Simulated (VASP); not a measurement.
Wanted: the native input for a VASP 6.6.1 run.

* Task: single point
* Functional: PBEsol
* Potentials or basis: VASP PAW PBE potentials, release 64 (Cu, Cl)
* Cutoff: 520 eV
* k mesh: 6 × 6 × 6
* Occupations: fermi-dirac, width 0.05 eV
* Spin: no spin polarisation
* Ladder: free
* Further INCAR settings: ALGO = Normal; EDIFF = 1e-07; NBANDS = 20

The structure of CuCl2 lies in POSCAR:

```
CuCl2
1.0
    4.5206480000      0.0000000000      0.0000000000
    0.0000000000      4.5206480000      0.0000000000
    0.0000000000      0.0000000000      4.3177120000
Cu Cl
1 2
Direct
    0.0000000000      0.0000000000      0.0000000000
    0.0000000000      0.5000000000      0.0000000000
    0.5000000000      0.0000000000      0.0000000000
```

Measurements of this composition are mostly on another form, of space group No. 12.

One way to write it, as run:

INCAR

```
ALGO     = Normal         # electronic algorithm
EDIFF    = 1E-7           # SCF threshold, eV
ENCUT    = 520            # plane-wave cutoff, eV
GGA      = PS             # functional
ISIF     = 2              # what is computed and relaxed
ISMEAR   = -1             # smearing method
LASPH    = True           # aspherical terms in the spheres
LCHARG   = False          # write CHGCAR
LREAL    = False          # projectors in reciprocal space
LWAVE    = False          # write WAVECAR
NBANDS   = 20             # bands
NELM     = 60             # most SCF steps
PREC     = Accurate       # precision mode
SIGMA    = 0.05           # smearing width, eV
```

KPOINTS

```
k-points
0
Gamma
  6 6 6
```

Potentials or basis: VASP PAW PBE potentials, release 64 (Cu, Cl).

Run with:

```sh
$ cat potpaw_PBE.64/Cu/POTCAR potpaw_PBE.64/Cl/POTCAR > POTCAR
$ mpirun -np 1 vasp_std > vasp.out
```

Results of the run:

The pressure is -1.6 GPa and the band gap on the k mesh is none (metal or under the smearing width).

Caveat: the PAW data sets were made with another functional, which shifts forces and pressure a little; this functional lacks dispersion, which binds the layers, so the pressure and a relaxed spacing across them are unreliable; an odd number of electrons without spin polarisation forces a metal; a magnetic or distorted state may lie lower; the run has no spin polarisation; semilocal functionals often make such compounds metallic where correlation or magnetic order opens a gap, which also shifts bond lengths.

Wall time 28 s on 1 thread of Intel(R) Xeon(R) 6975P-C (Granite Rapids), with other jobs on the host, peak memory 0.22 GiB.
